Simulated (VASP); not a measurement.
# SrPd7Se8O32 (a cell with a defect) in VASP: single point with PBEsol

Aim: the single point of SrPd7Se8O32 (a cell with a defect) with PBEsol.

Program: VASP 6.6.1. These are calculated values, not measurements. Logs are shortened: lines on timing, memory, paths and dates and some standing lists are left out, and cuts for length are marked.

## (1) The cell of the first run

The cell holds a defect, 48 atoms: a = 10.018 Å, b = 10.100 Å, c = 10.089 Å, α = 59.50°, β = 71.51°, γ = 60.19°.

## (2) Single point, PBEsol

Contents of INCAR:

```
  PREC = Accurate
  ENCUT = 520
  EDIFF = 1E-6
  ISMEAR = -1
  SIGMA = 0.01
  LREAL = Auto
  LASPH = True
  NELM = 60
  ALGO = Normal
  ISIF = 2
  LWAVE = False
  LCHARG = False
  GGA = PS
  NBANDS = 190
```

Contents of KPOINTS:

```
Automatic mesh
0
Gamma
  1 1 1
  0.25 0.25 0.25
```

Contents of POSCAR:

```
SrPd7Se8O32
1.0
   -1.1564411794      6.4079309546      7.6132939498
    6.6357561028      0.0000000000      7.6145380887
    7.7921972822      6.4079309546      0.0012441389
Pd Sr Se O
7 1 8 32
Direct
   -0.0011605804      0.5041941078      0.2479101682
    0.0023218904      0.5076741660      0.7499024189
    0.4974707664     -0.0052799890      0.2599017192
    0.4971716937      0.0036441763      0.7424943195
   -0.0021551747      0.0054457295      0.2494377328
   -0.0090117963      0.0086501959      0.7504054287
    0.4995882127      0.5059534474      0.2441986371
    0.5960479827      0.3430587406      0.8205427110
    0.3375492168      0.4094435459      0.0993371448
    0.3381254293      0.4079853687      0.5832064365
    0.8381416285      0.9066128876      0.0970628955
    0.8390550570      0.9161522398      0.5895752376
    0.1534631232      0.0962559872      0.4116496179
    0.1553602189      0.0971989861      0.9062163085
    0.6603958968      0.5947935075      0.3961144079
    0.6684039194      0.5991976146      0.9066608650
    0.0157403645      0.2787297033      0.4173385612
    0.0143472846      0.2787212711      0.9098274388
    0.5183305647      0.7648530830      0.4213642154
    0.5245758331      0.7774862955      0.9154993887
    0.1706149108      0.3952032033      0.1226569287
    0.1604924021      0.4161810455      0.6037135174
    0.6629897848      0.9144344907      0.1107684209
    0.6718953216      0.9041458184      0.6104625032
    0.3283243064      0.0888478594      0.3977308506
    0.3275407821      0.1006518145      0.8800670511
    0.8251694689      0.6174023110      0.3680821712
    0.8395850268      0.6023270610      0.8930538370
    0.3410356860      0.4389612168      0.2467770353
    0.3581401988      0.4258863299      0.7269196686
    0.8363779419      0.9534954506      0.2349573956
    0.8234330253      0.9717123624      0.7280190528
    0.1585975993      0.0546043309      0.2679569120
    0.1574567815      0.0510887789      0.7670800679
    0.6494732003      0.5842768484      0.2392115043
    0.6721659313      0.5586446113      0.7674516106
    0.3607039804      0.5663569014      0.4147469373
    0.3707911538      0.5447521632      0.9289068500
    0.8595484628      0.0706244432      0.4171067257
    0.8509103047      0.0691298585      0.9230361932
    0.1327930617      0.9433492008      0.0785168734
    0.1257107116      0.9437648151      0.5820516384
    0.6418507728      0.4423388958      0.0753026020
    0.6639882078      0.4238976392      0.5500781471
    0.4799959287      0.2226017531      0.0990323364
    0.4699836882      0.2285048441      0.5661280362
    0.9800664099      0.7326484750      0.0795735970
    0.9868500536      0.7366232271      0.5900979925
```

Potentials or basis: VASP PAW PBE potentials, release 64 (Pd, Sr_sv, Se, O).

The run is started by

```sh
$ cat potpaw_PBE.64/Pd/POTCAR potpaw_PBE.64/Sr_sv/POTCAR potpaw_PBE.64/Se/POTCAR potpaw_PBE.64/O/POTCAR > POTCAR
$ mpirun -np 1 vasp_std > vasp.out
```

OUTCAR:

```text
PREC = Accurate
   ENCUT = 520
   EDIFF = 1E-6
   ISMEAR = -1
   LREAL = Auto
   LASPH = True
   NELM = 60
   ISIF = 2
   GGA = PS

 ion  position               nearest neighbor table
   1  0.999  0.504  0.248-  27 1.97  21 1.98  17 2.00  47 2.01  15 3.11   9 3.11
   2  0.002  0.508  0.750-  22 2.00  48 2.00  28 2.00  18 2.01  16 3.10
   3  0.497  0.995  0.260-  45 1.99  25 1.99  19 2.00  23 2.00   8 4.22
   4  0.497  0.004  0.742-  20 1.99  24 1.99  46 2.00  26 2.00
   5  0.998  0.005  0.249-  39 1.99  33 1.99  41 1.99  31 2.00
   6  0.991  0.009  0.750-  42 1.98  34 1.99  32 1.99  40 2.01   8 3.86
   7  0.500  0.506  0.244-  37 1.99  35 1.99  29 2.00  43 2.00
   8  0.596  0.343  0.821-  44 2.38  36 2.41  30 2.43  38 2.56  45 2.57  40 2.64   9 3.26  43 3.41
                            16 3.54  10 3.67  15 3.75  11 3.78   6 3.86   3 4.22
   9  0.338  0.409  0.099-  38 1.62  29 1.67  21 1.68  45 1.71   1 3.11   8 3.26
  10  0.338  0.408  0.583-  30 1.63  46 1.69  22 1.69  37 1.69   8 3.67
  11  0.838  0.907  0.097-  31 1.67  47 1.68  23 1.68  40 1.71   8 3.78
  12  0.839  0.916  0.590-  48 1.68  24 1.68  39 1.69  32 1.69
  13  0.153  0.096  0.412-  25 1.68  33 1.68  17 1.68  42 1.69
  14  0.155  0.097  0.906-  26 1.68  18 1.68  34 1.68  41 1.69
  15  0.660  0.595  0.396-  44 1.63  35 1.68  19 1.68  27 1.69   1 3.11   8 3.75
  16  0.668  0.599  0.907-  36 1.64  20 1.68  28 1.69  43 1.69   2 3.10   8 3.54
  17  0.016  0.279  0.417-  13 1.68   1 2.00
  18  0.014  0.279  0.910-  14 1.68   2 2.01
  19  0.518  0.765  0.421-  15 1.68   3 2.00
  20  0.525  0.777  0.915-  16 1.68   4 1.99
  21  0.171  0.395  0.123-   9 1.68   1 1.98
  22  0.160  0.416  0.604-  10 1.69   2 2.00
[... 15 lines left out ...]
  38  0.371  0.545  0.929-   9 1.62   8 2.56
  39  0.860  0.071  0.417-  12 1.69   5 1.99
  40  0.851  0.069  0.923-  11 1.71   6 2.01   8 2.64
  41  0.133  0.943  0.079-  14 1.69   5 1.99
  42  0.126  0.944  0.582-  13 1.69   6 1.98
  43  0.642  0.442  0.075-  16 1.69   7 2.00   8 3.41
  44  0.664  0.424  0.550-  15 1.63   8 2.38
  45  0.480  0.223  0.099-   9 1.71   3 1.99   8 2.57
  46  0.470  0.229  0.566-  10 1.69   4 2.00
  47  0.980  0.733  0.080-  11 1.68   1 2.01
  48  0.987  0.737  0.590-  12 1.68   2 2.00

  LATTYP: Found a base centered monoclinic cell.
 ALAT       =    15.4012468284
 B/A-ratio  =     0.8321314535
 C/A-ratio  =     0.6558053627
 COS(beta)  =    -0.6466849225

  Lattice vectors:

 A1 = (   1.1564411794,  -6.4079309546,  -7.6132939498)
 A2 = (   1.1564411794,   6.4079309546,  -7.6132939498)
 A3 = (   6.6357561028,   0.0000000000,   7.6145380887)

Analysis of symmetry for initial positions (statically):
=====================================================================
 Subroutine PRICEL returns:
 Original cell was already a primitive cell.

 Routine SETGRP: Setting up the symmetry group for a
 base centered monoclinic supercell.

 Subroutine GETGRP returns: Found  1 space group operations
 (whereof  1 operations were pure point group operations)
 out of a pool of  4 trial point group operations.

The static configuration has the point symmetry C_1 .

Analysis of symmetry for dynamics (positions and initial velocities):
=====================================================================
 Subroutine PRICEL returns:
 Original cell was already a primitive cell.

 Routine SETGRP: Setting up the symmetry group for a
 base centered monoclinic supercell.

 Subroutine GETGRP returns: Found  1 space group operations
 (whereof  1 operations were pure point group operations)
 out of a pool of  4 trial point group operations.

The dynamic configuration has the point symmetry C_1 .

 Subroutine INISYM returns: Found  1 space group operations
 (whereof  1 operations are pure point group operations),
 and found     1 'primitive' translations

----------------------------------------------------------------------------------------

                                     Primitive cell

  volume of cell :     760.3103

  direct lattice vectors                    reciprocal lattice vectors
    -1.156441179  6.407930955  7.613293950    -0.064175683  0.078028306  0.055926462
     6.635756103  0.000000000  7.614538089     0.064154711 -0.078028306  0.075419543
     7.792197282  6.407930955  0.001244139     0.064175683  0.078028306 -0.055926462

  length of vectors
    10.018042727 10.100220263 10.088603429     0.115475989  0.126064868  0.115475989

  position of ions in fractional coordinates (direct lattice)
     0.998839420  0.504194108  0.247910168
     0.002321890  0.507674166  0.749902419
     0.497470766  0.994720011  0.259901719
     0.497171694  0.003644176  0.742494319
     0.997844825  0.005445730  0.249437733
     0.990988204  0.008650196  0.750405429
[... 40 lines left out ...]
     0.980066410  0.732648475  0.079573597
     0.986850054  0.736623227  0.590097992

  ion indices of the primitive-cell ions
   primitive index   ion index
                 1           1
                 2           2
                 3           3
                 4           4
                 5           5
                 6           6
[... 40 lines left out ...]
                47          47
                48          48

----------------------------------------------------------------------------------------

 KPOINTS: Automatic mesh

Automatic generation of k-mesh.
 Grid dimensions read from file:
 generate k-points for:    1    1    1

 Generating k-lattice:

  Cartesian coordinates                     Fractional coordinates (reciprocal lattice)
    -0.064175683  0.078028306  0.055926462     1.000000000  0.000000000 -0.000000000
     0.064154711 -0.078028306  0.075419543     0.000000000  1.000000000  0.000000000
     0.064175683  0.078028306 -0.055926462     0.000000000  0.000000000  1.000000000

  Length of vectors
     0.115475989  0.126064868  0.115475989

  Shift w.r.t. Gamma in fractional coordinates (k-lattice)
     0.250000000  0.250000000  0.250000000

 Subroutine IBZKPT returns following result:
 ===========================================

 Found      2 irreducible k-points:

 Following reciprocal coordinates:
            Coordinates               Weight
  0.250000  0.250000  0.250000      2.000000
 -0.000000 -0.250000 -0.000000      2.000000
   k-points           NKPTS =      2   k-points in BZ     NKDIM =      2   number of bands    NBANDS=    190
   number of dos      NEDOS =    301   number of ions     NIONS =     48
   total plane-waves  NPLWV = 512000
   dimension x,y,z NGX =    80 NGY =   80 NGZ =   80
   dimension x,y,z NGXF=   160 NGYF=  160 NGZF=  160
   ions per type =               7   1   8  32
   NGX,Y,Z   is equivalent  to a cutoff of  13.28, 13.17, 13.18 a.u.
   NGXF,Y,Z  is equivalent  to a cutoff of  26.55, 26.34, 26.37 a.u.
 SYSTEM =  unknown system
   PREC   = accura    normal or accurate (medium, high low for compatibility)
   ISTART =      0    job   : 0-new  1-cont  2-samecut
   ICHARG =      2    charge: 1-file 2-atom 10-const
   ISPIN  =      1    spin polarized calculation?
   LNONCOLLINEAR =      F non collinear calculations
   LSORBIT =      F    spin-orbit coupling
   LASPH  =      T    aspherical Exc in radial PAW
   ENCUT  =  520.0 eV  38.22 Ry    6.18 a.u.  18.63 18.78 18.76*2*pi/ulx,y,z
   NELM   =     60;   NELMIN=  2; NELMDL= -5     # of ELM steps
   EDIFF  = 0.1E-05   stopping-criterion for ELM
   LREAL  =      T    real-space projection
   EDIFFG = 0.1E-04   stopping-criterion for IOM
   NSW    =      0    number of steps for IOM
   IBRION =     -1    ionic relax: 0-MD 1-quasi-New 2-CG
   NFREE  =      0    steps in history (QN), initial steepest desc. (CG)
   ISIF   =      2    stress and relaxation
   ISYM   =      2    0-nonsym 1-usesym 2-fastsym
   POTIM  = 0.5000    time-step for ionic-motion
   TEBEG  =    0.0;   TEEND  =   0.0 temperature during run
   PSTRESS=    0.0 pullay stress
   NELECT =     320.0000    total number of electrons
   NUPDOWN=      -1.0000    fix difference up-down
   EMIN   =  10.00;   EMAX   =-10.00  energy-range for DOS
   EFERMI =   0.00;   METHOD = LEGACY
   ISMEAR =    -1;   SIGMA  =   0.01  broadening in eV -4-tet -1-fermi 0-gaus
   EFERMI_NEDOS =   21; number of points for ismear=-14 and -15
   IALGO  =     38    algorithm
   IMIX   =      4    mixing-type and parameters
     AMIX     =   0.40;   BMIX     =  1.00
     AMIX_MAG =   1.60;   BMIX_MAG =  1.00
  volume/ion in A,a.u.               =      15.84       106.89
  Fermi-wavevector in a.u.,A,eV,Ry     =   1.226859  2.318427 20.479246  1.505182
  Thomas-Fermi vector in A             =   2.361844
   LORBIT       =      0    0 simple, 1 ext, 2 COOP (PROOUT), +10 PAW based schemes
   GGA     = PS    functional components
   LHFCALC =     F    Hartree Fock is set to
   AEXX    =    0.0000 exact exchange contribution
   IVDW    =     0    specifies the selected vdW correction
   LEPSILON=     F    determine dielectric tensor
   LRPA    =     F    only Hartree local field effects (RPA)
 non-spin polarized calculation
  energy-cutoff  :      520.00
  volume of cell :      760.31
 maximum number of plane-waves:     20463
 NGX is ok and might be reduce to    80
   NGX = 37   NGY = 37   NGZ = 37

 number of electron     319.9999992 magnetization

 Free energy of the ion-electron system (eV)
  ---------------------------------------------------
  ext. energy  EPLUGINS =         0.00000000
  ---------------------------------------------------
  free energy    TOTEN  =      -271.78213194 eV

  energy without entropy =     -271.78213194  energy(sigma->0) =     -271.78213194

 E-fermi :   1.6676     XC(G=0):  -9.0956

 val. band max:        1.3205110403   @ k =   0.2500   0.2500   0.2500
 cond. band min:       2.6624546481   @ k =  -0.0000  -0.2500  -0.0000
 fundamental gap:      1.3419436078
 Fermi energy:         1.6675737475

 k-point     1 :       0.2500    0.2500    0.2500
  band No.  band energies     occupation
      1     -31.8692      2.00000
      2     -21.4213      2.00000
      3     -21.2370      2.00000
      4     -21.1679      2.00000
      5     -21.1346      2.00000
      6     -21.0648      2.00000
[... 164 lines left out ...]
    171       4.3878      0.00000
    172       4.5156      0.00000

 k-point     2 :      -0.0000   -0.2500   -0.0000
  band No.  band energies     occupation
      1     -31.8692      2.00000
      2     -21.4224      2.00000
      3     -21.2365      2.00000
      4     -21.1637      2.00000
      5     -21.1360      2.00000
      6     -21.0654      2.00000
[... 164 lines left out ...]
    171       4.4410      0.00000
    172       4.5374      0.00000
 [bands above 172 left out]

------------------------ aborting loop because EDIFF is reached ----------------------------------------

  FORCE on cell =-STRESS in cart. coord.  units (eV):
  Direction    XX          YY          ZZ          XY          YZ          ZX
  --------------------------------------------------------------------------------------
  -------------------------------------------------------------------------------------
  Total        8.2374475      5.8624200      7.7464766      1.3055270      1.5140916     -1.2344471
  in kB       17.3585063     12.3536878     16.3238993      2.7510948      3.1905962     -2.6013105
  external PRESSURE =      15.3453644 kB  Pullay stress =       0.0000000 kB

 VOLUME and BASIS-vectors are now :
 -----------------------------------------------------------------------------
  energy-cutoff  :      520.00
  volume of cell :      760.31
      direct lattice vectors                 reciprocal lattice vectors
    -1.156441179  6.407930955  7.613293950    -0.064175683  0.078028306  0.055926462
     6.635756103  0.000000000  7.614538089     0.064154711 -0.078028306  0.075419543
     7.792197282  6.407930955  0.001244139     0.064175683  0.078028306 -0.055926462

 POSITION                                       TOTAL-FORCE (eV/Angst)
 -----------------------------------------------------------------------------------
      4.12238      7.98909     11.44397        -0.001490     -0.011231     -0.001270
      9.20950      4.82020      3.88431         0.006767     -0.009630     -0.006721
      8.05063      4.85319     11.36205        -0.015379     -0.007206      0.013560
      5.23489      7.94369      3.81379         0.003256     -0.006296     -0.001373
      0.82586      7.99250      7.63866        -0.009379     -0.005223     -0.001481
      4.75869     11.15873      7.61149         0.008434      0.011683     -0.011365
[... 40 lines left out ...]
      4.34834      6.79010     13.04041        -0.257918      0.156253     -0.056752
      8.34498     10.10497     13.12296        -0.241064      0.184052     -0.053742
 -----------------------------------------------------------------------------------
    total drift:                                0.005857     -0.010713     -0.016762

  FREE ENERGIE OF THE ION-ELECTRON SYSTEM (eV)
  ---------------------------------------------------
  free  energy   TOTEN  =      -271.7821319381 eV

  energy  without entropy=     -271.7821319381  energy(sigma->0) =     -271.78213194
```

It took 17 min on 1 thread of Intel Xeon Platinum 8375C at 2.90GHz (Ice Lake), shared host; peak memory 1.1 GiB.

Results:

```yaml
Free_energy: -271.7821 eV
Pressure: 1.5 GPa
Largest_force: 0.392 eV/Å
Band_gap_on_the_k_mesh: 1.34 eV
```

Forces in eV/Å, atoms in the order of the input:
```
Pd  -0.001 -0.011 -0.001
Pd   0.007 -0.010 -0.007
Pd  -0.015 -0.007  0.014
Pd   0.003 -0.006 -0.001
Pd  -0.009 -0.005 -0.001
Pd   0.008  0.012 -0.011
Pd  -0.003 -0.005  0.002
Sr  -0.040  0.048 -0.029
Se   0.072  0.084 -0.054
Se  -0.027 -0.019  0.009
Se   0.013  0.049  0.040
Se   0.030  0.030  0.040
Se  -0.032 -0.038 -0.028
Se  -0.014 -0.027 -0.035
Se  -0.046 -0.068  0.018
Se   0.043  0.014 -0.004
O    0.230 -0.162  0.085
O    0.234 -0.166  0.072
O    0.280 -0.138  0.041
O    0.241 -0.162  0.068
O    0.064 -0.183 -0.282
O    0.096 -0.186 -0.236
O    0.080 -0.217 -0.254
O    0.065 -0.201 -0.287
O   -0.074  0.220  0.260
O   -0.082  0.203  0.283
O   -0.049  0.165  0.269
O   -0.061  0.188  0.242
O    0.235  0.151  0.038
O    0.266  0.197  0.043
O    0.256  0.141  0.065
O    0.248  0.108  0.040
O   -0.239 -0.133 -0.047
O   -0.257 -0.137 -0.053
O   -0.217 -0.159 -0.016
O   -0.293 -0.177 -0.027
O   -0.056 -0.138  0.221
O   -0.103 -0.214  0.312
O   -0.057 -0.135  0.200
O   -0.050 -0.113  0.155
O    0.066  0.137 -0.203
O    0.063  0.120 -0.199
O    0.063  0.126 -0.208
O    0.013  0.201 -0.262
O   -0.204  0.140 -0.071
O   -0.245  0.143 -0.086
O   -0.258  0.156 -0.057
O   -0.241  0.184 -0.054
```

Caveat: the k points lie up to 0.79 Å⁻¹ apart; the PAW data sets were made with another functional, which shifts forces and pressure a little.
